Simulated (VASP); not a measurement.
# LuSe (Fm-3m) in VASP: notebook

The runs below take LuSe through single point, with r2SCAN+D4, r2SCAN.

All numbers are computed with VASP 6.6.1; they aren't measurements. Logs are shortened: lines on timing, memory, paths and dates and some standing lists are left out, and cuts for length are marked.

## 1. The cell of the first run

Symmetry: Fm-3m, No. 225, cubic system. The conventional cell has a = 5.592 Å, b = 5.592 Å, c = 5.592 Å, α = 90.00°, β = 90.00°, γ = 90.00°. Within 3.7 Å of Lu (site symmetry m-3m) lie 6 Se at 2.80 Å. Within 3.7 Å of Se (site symmetry m-3m) lie 6 Lu at 2.80 Å.

## 2. Single point, r2SCAN+D4

Contents of POSCAR:

```
LuSe
1.0
    0.0000000000      2.7959582112      2.7959582112
    2.7959582112      0.0000000000      2.7959582112
    2.7959582112      2.7959582112      0.0000000000
Lu Se
1 1
Direct
    0.0000000000      0.0000000000      0.0000000000
    0.5000000000      0.5000000000      0.5000000000
```

Contents of INCAR.step1:

```
SYSTEM = LuSe
PREC = Accurate ; ENCUT = 520
ISMEAR = -1 ; SIGMA = 0.1
LREAL = .False. ; LASPH = .True.
NELM = 80 ; NBANDS = 22
GGA = PE ; ALGO = Normal
EDIFF = 1E-4 ; LWAVE = .True.
LCHARG = .False.
```

Contents of INCAR.step2:

```
SYSTEM = LuSe
PREC = Accurate ; ENCUT = 520
EDIFF = 1E-7 ; ISMEAR = -1
SIGMA = 0.1 ; LREAL = .False.
LASPH = .True. ; NELM = 80
ALGO = Normal ; ISIF = 2
LWAVE = .False. ; LCHARG = .False.
METAGGA = R2SCAN ; LMIXTAU = .True.
IVDW = 13 ; VDW_S6 = 1.0
VDW_S8 = 0.6018749 ; VDW_A1 = 0.51559235
VDW_A2 = 5.77342911 ; NBANDS = 22
ISTART = 1
```

Contents of KPOINTS:

```
Automatic mesh
0
Gamma
  14 14 14
  0 0 0
```

Potentials or basis: VASP PAW PBE potentials, release 64 (Lu, Se).

Launch:

```sh
$ cat potpaw_PBE.64/Lu/POTCAR potpaw_PBE.64/Se/POTCAR > POTCAR
$ cp INCAR.step1 INCAR
$ mpirun -np 1 vasp_std > vasp.out
$ cp INCAR.step2 INCAR
$ mpirun -np 1 vasp_std > vasp.out
```

OUTCAR:

```text
SYSTEM = LuSe
   PREC = Accurate
   ENCUT = 520
   EDIFF = 1E-7
   ISMEAR = -1
   LREAL = .False.
   LASPH = .True.
   NELM = 80
   ISIF = 2
   METAGGA = R2SCAN
   IVDW = 13
   ISTART = 1

 ion  position               nearest neighbor table
   1  0.000  0.000  0.000-   2 2.80   2 2.80   2 2.80   2 2.80   2 2.80   2 2.80
   2  0.500  0.500  0.500-   1 2.80   1 2.80   1 2.80   1 2.80   1 2.80   1 2.80

  LATTYP: Found a face centered cubic cell.
 ALAT       =     5.5919164224

  Lattice vectors:

 A1 = (   0.0000000000,   2.7959582112,   2.7959582112)
 A2 = (   2.7959582112,   0.0000000000,   2.7959582112)
 A3 = (   2.7959582112,   2.7959582112,   0.0000000000)

Analysis of symmetry for initial positions (statically):
=====================================================================
 Subroutine PRICEL returns:
 Original cell was already a primitive cell.

 Routine SETGRP: Setting up the symmetry group for a
 face centered cubic supercell.

 Subroutine GETGRP returns: Found 48 space group operations
 (whereof 48 operations were pure point group operations)
 out of a pool of 48 trial point group operations.

The static configuration has the point symmetry O_h .

Analysis of symmetry for dynamics (positions and initial velocities):
=====================================================================
 Subroutine PRICEL returns:
 Original cell was already a primitive cell.

 Routine SETGRP: Setting up the symmetry group for a
 face centered cubic supercell.

 Subroutine GETGRP returns: Found 48 space group operations
 (whereof 48 operations were pure point group operations)
 out of a pool of 48 trial point group operations.

The dynamic configuration has the point symmetry O_h .

 Subroutine INISYM returns: Found 48 space group operations
 (whereof 48 operations are pure point group operations),
 and found     1 'primitive' translations

----------------------------------------------------------------------------------------

                                     Primitive cell

  volume of cell :      43.7141

  direct lattice vectors                    reciprocal lattice vectors
     0.000000000  2.795958211  2.795958211    -0.178829568  0.178829568  0.178829568
     2.795958211  0.000000000  2.795958211     0.178829568 -0.178829568  0.178829568
     2.795958211  2.795958211  0.000000000     0.178829568  0.178829568 -0.178829568

  length of vectors
     3.954082022  3.954082022  3.954082022     0.309741898  0.309741898  0.309741898

  position of ions in fractional coordinates (direct lattice)
     0.000000000  0.000000000  0.000000000
     0.500000000  0.500000000  0.500000000

  ion indices of the primitive-cell ions
   primitive index   ion index
                 1           1
                 2           2

----------------------------------------------------------------------------------------

 KPOINTS: Automatic mesh

Automatic generation of k-mesh.
 Grid dimensions read from file:
 generate k-points for:   14   14   14

 Generating k-lattice:

  Cartesian coordinates                     Fractional coordinates (reciprocal lattice)
    -0.012773541  0.012773541  0.012773541     0.071428571  0.000000000  0.000000000
     0.012773541 -0.012773541  0.012773541     0.000000000  0.071428571  0.000000000
     0.012773541  0.012773541 -0.012773541     0.000000000  0.000000000  0.071428571

  Length of vectors
     0.022124421  0.022124421  0.022124421

  Shift w.r.t. Gamma in fractional coordinates (k-lattice)
     0.000000000  0.000000000  0.000000000

 Subroutine IBZKPT returns following result:
 ===========================================

 Found    104 irreducible k-points:

 Following reciprocal coordinates:
            Coordinates               Weight
  0.000000  0.000000  0.000000      1.000000
  0.071429  0.000000  0.000000      8.000000
  0.142857  0.000000  0.000000      8.000000
  0.214286  0.000000  0.000000      8.000000
  0.285714  0.000000  0.000000      8.000000
  0.357143  0.000000  0.000000      8.000000
[... 16 lines left out ...]
  0.214286  0.142857  0.000000     24.000000
  0.285714  0.142857  0.000000     24.000000
 [... further k-points ...]
   k-points           NKPTS =    104   k-points in BZ     NKDIM =    104   number of bands    NBANDS=     22
   number of dos      NEDOS =    301   number of ions     NIONS =      2
   total plane-waves  NPLWV =  27000
   dimension x,y,z NGX =    30 NGY =   30 NGZ =   30
   dimension x,y,z NGXF=    60 NGYF=   60 NGZF=   60
   ions per type =               1   1
   NGX,Y,Z   is equivalent  to a cutoff of  12.61, 12.61, 12.61 a.u.
   NGXF,Y,Z  is equivalent  to a cutoff of  25.23, 25.23, 25.23 a.u.
 SYSTEM =  LuSe
   PREC   = accura    normal or accurate (medium, high low for compatibility)
   ISTART =      1    job   : 0-new  1-cont  2-samecut
   ICHARG =      0    charge: 1-file 2-atom 10-const
   ISPIN  =      1    spin polarized calculation?
   LNONCOLLINEAR =      F non collinear calculations
   LSORBIT =      F    spin-orbit coupling
   LASPH  =      T    aspherical Exc in radial PAW
   ENCUT  =  520.0 eV  38.22 Ry    6.18 a.u.   7.35  7.35  7.35*2*pi/ulx,y,z
   NELM   =     80;   NELMIN=  2; NELMDL=  0     # of ELM steps
   EDIFF  = 0.1E-06   stopping-criterion for ELM
   LREAL  =      F    real-space projection
   EDIFFG = 0.1E-05   stopping-criterion for IOM
   NSW    =      0    number of steps for IOM
   IBRION =     -1    ionic relax: 0-MD 1-quasi-New 2-CG
   NFREE  =      0    steps in history (QN), initial steepest desc. (CG)
   ISIF   =      2    stress and relaxation
   ISYM   =      2    0-nonsym 1-usesym 2-fastsym
   POTIM  = 0.5000    time-step for ionic-motion
   TEBEG  =    0.0;   TEEND  =   0.0 temperature during run
   PSTRESS=    0.0 pullay stress
   NELECT =      31.0000    total number of electrons
   NUPDOWN=      -1.0000    fix difference up-down
   EMIN   =  10.00;   EMAX   =-10.00  energy-range for DOS
   EFERMI =   0.00;   METHOD = LEGACY
   ISMEAR =    -1;   SIGMA  =   0.10  broadening in eV -4-tet -1-fermi 0-gaus
   EFERMI_NEDOS =   21; number of points for ismear=-14 and -15
   IALGO  =     38    algorithm
   IMIX   =      4    mixing-type and parameters
     AMIX     =   0.40;   BMIX     =  1.00
     AMIX_MAG =   1.60;   BMIX_MAG =  1.00
  volume/ion in A,a.u.               =      21.86       147.50
  Fermi-wavevector in a.u.,A,eV,Ry     =   1.459894  2.758800 28.997976  2.131291
  Thomas-Fermi vector in A             =   2.576408
   LORBIT       =      0    0 simple, 1 ext, 2 COOP (PROOUT), +10 PAW based schemes
   METAGGA = R2SCAN    functional components
   LHFCALC =     F    Hartree Fock is set to
   AEXX    =    0.0000 exact exchange contribution
   IVDW    =    13    specifies the selected vdW correction
   LEPSILON=     F    determine dielectric tensor
   LRPA    =     F    only Hartree local field effects (RPA)
 non-spin polarized calculation
  energy-cutoff  :      520.00
  volume of cell :       43.71
 maximum number of plane-waves:      1243
 NGX is ok and might be reduce to    30
   NGX = 15   NGY = 15   NGZ = 15

 number of electron      30.9999994 magnetization

 Free energy of the ion-electron system (eV)
  ---------------------------------------------------
  ext. energy  EPLUGINS =         0.00000000
  ---------------------------------------------------
  free energy    TOTEN  =       -55.91372601 eV

  energy without entropy =      -55.88373239  energy(sigma->0) =      -55.89872920

 E-fermi :   6.0465     XC(G=0): -11.7550

 val. band max:        6.0297289471   @ k =  -0.1429   0.2143   0.0714
 cond. band min:       6.0583473743   @ k =   0.3571   0.1429   0.0714
 fundamental gap:      0.0286184272
 Fermi energy:         6.0465254915

 k-point     1 :       0.0000    0.0000    0.0000
  band No.  band energies     occupation
      1     -53.3302      2.00000
      2     -23.3478      2.00000
      3     -23.3478      2.00000
      4     -23.3478      2.00000
      5     -10.7064      2.00000
      6      -0.7130      2.00000
[... 14 lines left out ...]
     21       6.7280      0.00219
     22      12.9387      0.00000

 k-point     2 :       0.0714    0.0000    0.0000
  band No.  band energies     occupation
      1     -53.3299      2.00000
      2     -23.3573      2.00000
      3     -23.3485      2.00000
      4     -23.3484      2.00000
      5     -10.6520      2.00000
      6      -0.7221      2.00000
[... 14 lines left out ...]
     21       7.0765      0.00007
     22      13.1783      0.00000

 k-point     3 :       0.1429    0.0000    0.0000
  band No.  band energies     occupation
      1     -53.3292      2.00000
      2     -23.3838      2.00000
      3     -23.3503      2.00000
      4     -23.3502      2.00000
      5     -10.4957      2.00000
      6      -0.7553      2.00000
[... 14 lines left out ...]
     21       8.0623      0.00000
     22      13.7997      0.00000

 k-point     4 :       0.2143    0.0000    0.0000
  band No.  band energies     occupation
      1     -53.3282      2.00000
      2     -23.4217      2.00000
      3     -23.3530      2.00000
      4     -23.3529      2.00000
      5     -10.2583      2.00000
      6      -0.8442      2.00000
[... 14 lines left out ...]
     21       9.2091      0.00000
     22      14.1572      0.00000

 k-point     5 :       0.2857    0.0000    0.0000
  band No.  band energies     occupation
      1     -53.3271      2.00000
      2     -23.4631      2.00000
      3     -23.3559      2.00000
      4     -23.3558      2.00000
      5      -9.9755      2.00000
      6      -1.1158      2.00000
[... 14 lines left out ...]
     21      10.0721      0.00000
     22      13.6491      0.00000

 k-point     6 :       0.3571    0.0000    0.0000
  band No.  band energies     occupation
      1     -53.3261      2.00000
      2     -23.5000      2.00000
      3     -23.3586      2.00000
      4     -23.3585      2.00000
      5      -9.6984      2.00000
      6      -1.6143      2.00000
[... 14 lines left out ...]
     21      10.8418      0.00000
     22      13.8690      0.00000

 k-point     7 :       0.4286    0.0000    0.0000
  band No.  band energies     occupation
      1     -53.3254      2.00000
      2     -23.5252      2.00000
      3     -23.3604      2.00000
      4     -23.3603      2.00000
      5      -9.4907      2.00000
      6      -2.0290      2.00000
[... 324 lines left out ...]
      6      -0.7836      2.00000
[... 14 lines left out ...]
     21       8.9543      0.00000
     22      14.1776      0.00000

 k-point    21 :      -0.0714    0.0714    0.0000
  band No.  band energies     occupation
      1     -53.3295      2.00000
      2     -23.3701      2.00000
      3     -23.3535      2.00000
      4     -23.3477      2.00000
      5     -10.5648      2.00000
      6      -0.7370      2.00000
[... 14 lines left out ...]
     21       7.8686      0.00000
     22      13.5492      0.00000

 k-point    22 :       0.1429    0.1429    0.0000
  band No.  band energies     occupation
      1     -53.3289      2.00000
      2     -23.3799      2.00000
      3     -23.3586      2.00000
      4     -23.3585      2.00000
      5     -10.4447      2.00000
      6      -0.7515      2.00000
[... 14 lines left out ...]
     21       9.6074      0.00000
     22      14.1045      0.00000

 k-point    23 :       0.2143    0.1429    0.0000
  band No.  band energies     occupation
      1     -53.3282      2.00000
      2     -23.4037      2.00000
      3     -23.3636      2.00000
      4     -23.3612      2.00000
      5     -10.2909      2.00000
      6      -0.7985      2.00000
[... 14 lines left out ...]
     21      10.7053      0.00000
     22      14.6359      0.00000

 k-point    24 :       0.2857    0.1429    0.0000
  band No.  band energies     occupation
      1     -53.3272      2.00000
      2     -23.4373      2.00000
      3     -23.3678      2.00000
      4     -23.3638      2.00000
      5     -10.0783      2.00000
      6      -0.9302      2.00000
[... 14 lines left out ...]
     21      11.5607      0.00000
     22      13.8225      0.00000

 [... further k-points ...]

------------------------ aborting loop because EDIFF is reached ----------------------------------------

  DFT-D4 for vdW energy calculation

  Edisp (eV):   -0.23457

  FORCE on cell =-STRESS in cart. coord.  units (eV):
  Direction    XX          YY          ZZ          XY          YZ          ZX
  --------------------------------------------------------------------------------------
  -------------------------------------------------------------------------------------
  Total       0.12503     0.12503     0.12503    -0.00000    -0.00000     0.00000
  in kB       4.58239     4.58239     4.58239    -0.00000    -0.00000     0.00000
  external pressure =        4.58 kB  Pullay stress =        0.00 kB

 VOLUME and BASIS-vectors are now :
 -----------------------------------------------------------------------------
  energy-cutoff  :      520.00
  volume of cell :       43.71
      direct lattice vectors                 reciprocal lattice vectors
     0.000000000  2.795958211  2.795958211    -0.178829568  0.178829568  0.178829568
     2.795958211  0.000000000  2.795958211     0.178829568 -0.178829568  0.178829568
     2.795958211  2.795958211  0.000000000     0.178829568  0.178829568 -0.178829568

 POSITION                                       TOTAL-FORCE (eV/Angst)
 -----------------------------------------------------------------------------------
      0.00000      0.00000      0.00000         0.000000      0.000000      0.000000
      2.79596      2.79596      2.79596        -0.000000     -0.000000     -0.000000
 -----------------------------------------------------------------------------------
    total drift:                               -0.000000      0.000000      0.000000

  FREE ENERGIE OF THE ION-ELECTRON SYSTEM (eV)
  ---------------------------------------------------
  free  energy   TOTEN  =       -56.1483001682 eV

  energy  without entropy=      -56.1183065524  energy(sigma->0) =      -56.13330336
```

It took 20 min on 1 thread of Intel Xeon 8259CL, shared host; peak memory 0.24 GiB.

Results:

```yaml
Free_energy: -56.1483 eV
Pressure: 0.5 GPa
Band_gap_on_the_k_mesh: zero (an odd number of electrons rules out a gap without spin polarisation)
Dispersion_energy_per_atom: -0.117 eV
```

Caveat: the PAW data sets were made with another functional, which shifts forces and pressure a little; spin-orbit coupling is left out, which moves the levels of the heavy elements.

[end of part 1 of 2]

The gap in the log of VASP goes by the Fermi energy; the results here count the filled bands.